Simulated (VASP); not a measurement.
# LuNi2B2C (I4/mmm) in VASP: single point with PBEsol

Aim: the single point of LuNi2B2C with PBEsol.

Program: VASP 6.6.1. These are calculated values, not measurements. Logs are shortened: lines on timing, memory, paths and dates and some standing lists are left out, and cuts for length are marked.

**1. The cell of the first run**

Symmetry: I4/mmm, No. 139, tetragonal system. Conventional cell: a = 3.425 Å, b = 3.425 Å, c = 10.482 Å, α = 90.00°, β = 90.00°, γ = 90.00°. Within 3.2 Å of Lu (site symmetry 4/mmm) lie 4 C at 2.42 Å and 8 B at 2.84 Å and 8 Ni at 3.13 Å. Within 2.7 Å of Ni (site symmetry -4m2) lie 4 B at 2.05 Å and 4 Ni at 2.42 Å. B (site symmetry 4mm) has 1 C at 1.49 Å and 4 Ni at 2.05 Å within 2.1 Å. Within 2.0 Å of C (site symmetry 4/mmm) lie 2 B at 1.49 Å.

**2. Single point, PBEsol**

File INCAR:

```
PREC     = Accurate       # precision mode
ENCUT    = 520            # plane-wave cutoff, eV
EDIFF    = 1E-6           # SCF threshold, eV
ISMEAR   = 0              # smearing method
SIGMA    = 0.1            # smearing width, eV
LREAL    = False          # projectors in reciprocal space
LASPH    = True           # aspherical terms in the spheres
NELM     = 100            # most SCF steps
ALGO     = Normal         # electronic algorithm
ISIF     = 2              # what is computed and relaxed
LWAVE    = False          # write WAVECAR
LCHARG   = False          # write CHGCAR
GGA      = PS             # functional
NBANDS   = 36             # bands
```

File KPOINTS:

```
Automatic mesh
0
Gamma
  14 14 14
```

File POSCAR:

```
LuNi2B2C
1.0
   -1.7126342305      1.7126342305      5.2410124614
    1.7126342305     -1.7126342305      5.2410124614
    1.7126342305      1.7126342305     -5.2410124614
Lu Ni B C
1 2 2 1
Direct
    0.0000000000      0.0000000000      0.0000000000
    0.7500000000      0.2500000000      0.5000000000
    0.2500000000      0.7500000000      0.5000000000
    0.3579797136      0.3579797136      0.0000000000
    0.6420202864      0.6420202864      0.0000000000
    0.5000000000      0.5000000000      0.0000000000
```

Potentials or basis: VASP PAW PBE potentials, release 64 (Lu, Ni, B, C).

Launch:

```sh
cat potpaw_PBE.64/Lu/POTCAR potpaw_PBE.64/Ni/POTCAR potpaw_PBE.64/B/POTCAR potpaw_PBE.64/C/POTCAR > POTCAR
mpirun -np 1 vasp_std > vasp.out
```

OUTCAR:

```text
PREC = Accurate
   ENCUT = 520
   EDIFF = 1E-6
   ISMEAR = 0
   LREAL = False
   LASPH = True
   NELM = 100
   ISIF = 2
   GGA = PS

 ion  position               nearest neighbor table
   1  0.000  0.000  0.000-   6 2.42   6 2.42   6 2.42   6 2.42   5 2.84   5 2.84   4 2.84   5 2.84
                             4 2.84   5 2.84   4 2.84   4 2.84   2 3.13   2 3.13   2 3.13   3 3.13
   2  0.750  0.250  0.500-   4 2.05   5 2.05   4 2.05   5 2.05   3 2.42   3 2.42   3 2.42   3 2.42
                             1 3.13   1 3.13   1 3.13   1 3.13
   3  0.250  0.750  0.500-   4 2.05   5 2.05   4 2.05   5 2.05   2 2.42   2 2.42   2 2.42   2 2.42
                             1 3.13   1 3.13   1 3.13   1 3.13
   4  0.358  0.358  0.000-   6 1.49   3 2.05   2 2.05   3 2.05   2 2.05   1 2.84   1 2.84   1 2.84
                             1 2.84
   5  0.642  0.642  0.000-   6 1.49   2 2.05   3 2.05   2 2.05   3 2.05   1 2.84   1 2.84   1 2.84
                             1 2.84
   6  0.500  0.500  0.000-   4 1.49   5 1.49   1 2.42   1 2.42   1 2.42   1 2.42

  LATTYP: Found a body centered tetragonal cell.
 ALAT       =     3.4252684610
 C/A-ratio  =     3.0602053655

  Lattice vectors:

 A1 = (  -1.7126342305,   1.7126342305,   5.2410124614)
 A2 = (   1.7126342305,  -1.7126342305,   5.2410124614)
 A3 = (   1.7126342305,   1.7126342305,  -5.2410124614)

Analysis of symmetry for initial positions (statically):
=====================================================================
 Subroutine PRICEL returns:
 Original cell was already a primitive cell.

 Routine SETGRP: Setting up the symmetry group for a
 body centered tetragonal supercell.

 Subroutine GETGRP returns: Found 16 space group operations
 (whereof 16 operations were pure point group operations)
 out of a pool of 16 trial point group operations.

The static configuration has the point symmetry D_4h.

Analysis of symmetry for dynamics (positions and initial velocities):
=====================================================================
 Subroutine PRICEL returns:
 Original cell was already a primitive cell.

 Routine SETGRP: Setting up the symmetry group for a
 body centered tetragonal supercell.

 Subroutine GETGRP returns: Found 16 space group operations
 (whereof 16 operations were pure point group operations)
 out of a pool of 16 trial point group operations.

The dynamic configuration has the point symmetry D_4h.

 Subroutine INISYM returns: Found 16 space group operations
 (whereof 16 operations are pure point group operations),
 and found     1 'primitive' translations
[... 102 lines left out ...]
   NELM   =    100;   NELMIN=  2; NELMDL= -5     # of ELM steps
   EDIFF  = 0.1E-05   stopping-criterion for ELM
   LREAL  =      F    real-space projection
   EDIFFG = 0.1E-04   stopping-criterion for IOM
   NSW    =      0    number of steps for IOM
   IBRION =     -1    ionic relax: 0-MD 1-quasi-New 2-CG
   NFREE  =      0    steps in history (QN), initial steepest desc. (CG)
   ISIF   =      2    stress and relaxation
   ISYM   =      2    0-nonsym 1-usesym 2-fastsym
   POTIM  = 0.5000    time-step for ionic-motion
   TEBEG  =    0.0;   TEEND  =   0.0 temperature during run
   PSTRESS=    0.0 pullay stress
   NELECT =      55.0000    total number of electrons
   NUPDOWN=      -1.0000    fix difference up-down
   EMIN   =  10.00;   EMAX   =-10.00  energy-range for DOS
   EFERMI =   0.00;   METHOD = LEGACY
   ISMEAR =     0;   SIGMA  =   0.10  broadening in eV -4-tet -1-fermi 0-gaus
   EFERMI_NEDOS =   21; number of points for ismear=-14 and -15
   IALGO  =     38    algorithm
   IMIX   =      4    mixing-type and parameters
     AMIX     =   0.40;   BMIX     =  1.00
     AMIX_MAG =   1.60;   BMIX_MAG =  1.00
  volume/ion in A,a.u.               =      10.25        69.16
  Fermi-wavevector in a.u.,A,eV,Ry     =   1.577348  2.980756 33.851669  2.488027
  Thomas-Fermi vector in A             =   2.678044
   LORBIT       =      0    0 simple, 1 ext, 2 COOP (PROOUT), +10 PAW based schemes
   GGA     = PS    functional components
   LHFCALC =     F    Hartree Fock is set to
   AEXX    =    0.0000 exact exchange contribution
   IVDW    =     0    specifies the selected vdW correction
   LEPSILON=     F    determine dielectric tensor
   LRPA    =     F    only Hartree local field effects (RPA)
 non-spin polarized calculation
 Gauss-broadening in eV      SIGMA  =   0.10
  energy-cutoff  :      520.00
  volume of cell :       61.49
 maximum number of plane-waves:      1674
 NGX is ok and might be reduce to    48
   NGX = 21   NGY = 21   NGZ = 21

 number of electron      55.0000000 magnetization

 Free energy of the ion-electron system (eV)
  ---------------------------------------------------
  ext. energy  EPLUGINS =         0.00000000
  ---------------------------------------------------
  free energy    TOTEN  =       -44.15455903 eV

  energy without entropy =      -44.13859898  energy(sigma->0) =      -44.14657900

 E-fermi :   7.0903     XC(G=0): -12.8696

 val. band max:        7.0849254956   @ k =  -0.1429   0.1429   0.0000
 cond. band min:       7.0920803766   @ k =  -0.1429  -0.2857   0.0714
 fundamental gap:      0.0071548810
 Fermi energy:         7.0903077236

 k-point     1 :       0.0000    0.0000    0.0000
  band No.  band energies     occupation
      1     -48.7619      2.00000
      2     -19.5095      2.00000
      3     -19.3877      2.00000
      4     -19.3877      2.00000
      5      -7.0616      2.00000
      6      -2.1032      2.00000
[... 925 lines left out ...]
     35      13.2321      0.00000
     36      13.6567      0.00000

 [... further k-points ...]
[... 5 lines left out ...]
  --------------------------------------------------------------------------------------
  -------------------------------------------------------------------------------------
  Total        0.2748146      0.2748146      0.1514133      0.0000000      0.0000000      0.0000000
  in kB        7.1605422      7.1605422      3.9452109      0.0000000      0.0000000      0.0000000
  external PRESSURE =       6.0887651 kB  Pullay stress =       0.0000000 kB

 VOLUME and BASIS-vectors are now :
 -----------------------------------------------------------------------------
  energy-cutoff  :      520.00
  volume of cell :       61.49
      direct lattice vectors                 reciprocal lattice vectors
    -1.712634230  1.712634230  5.241012461     0.000000000  0.291947919  0.095401414
     1.712634230 -1.712634230  5.241012461     0.291947919  0.000000000  0.095401414
     1.712634230  1.712634230 -5.241012461     0.291947919  0.291947919  0.000000000

 POSITION                                       TOTAL-FORCE (eV/Angst)
 -----------------------------------------------------------------------------------
      0.00000      0.00000      0.00000         0.000000      0.000000     -0.000000
      0.00000      1.71263      2.62051         0.000000      0.000000      0.000000
      1.71263      0.00000      2.62051         0.000000      0.000000     -0.000000
      0.00000      0.00000      3.75235        -0.000000     -0.000000     -0.033640
      0.00000      0.00000      6.72967         0.000000      0.000000      0.033640
      0.00000      0.00000      5.24101         0.000000      0.000000      0.000000
 -----------------------------------------------------------------------------------
    total drift:                                0.000000     -0.000000      0.000000

  FREE ENERGIE OF THE ION-ELECTRON SYSTEM (eV)
  ---------------------------------------------------
  free  energy   TOTEN  =       -44.1545590251 eV

  energy  without entropy=      -44.1385989834  energy(sigma->0) =      -44.14657900
```

It took 21 min on 1 thread of Intel Xeon Platinum 8259CL at 2.50GHz (Skylake/Cascade Lake), shared host; peak memory 0.77 GiB.

What came out:

| Quantity | Value |
| --- | --- |
| Free energy | -44.1546 eV |
| Pressure | 0.6 GPa |
| Largest force | 0.034 eV/Å |
| Band gap on the k mesh | zero (an odd number of electrons rules out a gap without spin polarisation) |

Forces in eV/Å, atoms in the order of the input:
```
Lu   0.000  0.000  0.000
Ni   0.000  0.000  0.000
Ni   0.000  0.000  0.000
B    0.000  0.000 -0.034
B    0.000  0.000  0.034
C    0.000  0.000  0.000
```

Stress tensor (GPa, compression positive):
```
0.72 0.00 0.00
0.00 0.72 0.00
0.00 0.00 0.39
```

Levels at points of the mesh, in eV from the Fermi level:
```tsv
k point	band 24	band 25	band 26	band 27	band 28	band 29	band 30	band 31
(0.00, 0.00, 0.00)	-1.09	-1.09	-0.66	-0.66	-0.51	-0.50	-0.11	4.21
(0.50, 0.00, 0.00)	-2.30	-2.21	-2.19	-1.91	0.74	1.43	2.93	3.85
(0.50, 0.50, 0.00)	-2.15	-1.82	-1.57	-1.57	-1.11	0.04	1.90	3.39
(0.50, 0.50, 0.50)	-1.40	-1.40	-1.19	-0.50	0.29	2.56	2.56	2.62
```

Caveat: the PAW data sets were made with another functional, which shifts forces and pressure a little; spin-orbit coupling is left out, which moves the levels of the heavy elements; an odd number of electrons without spin polarisation forces a metal; a magnetic or distorted state may lie lower. Spin polarisation is off, so any magnetic state and its effect on volume and gap are missing.
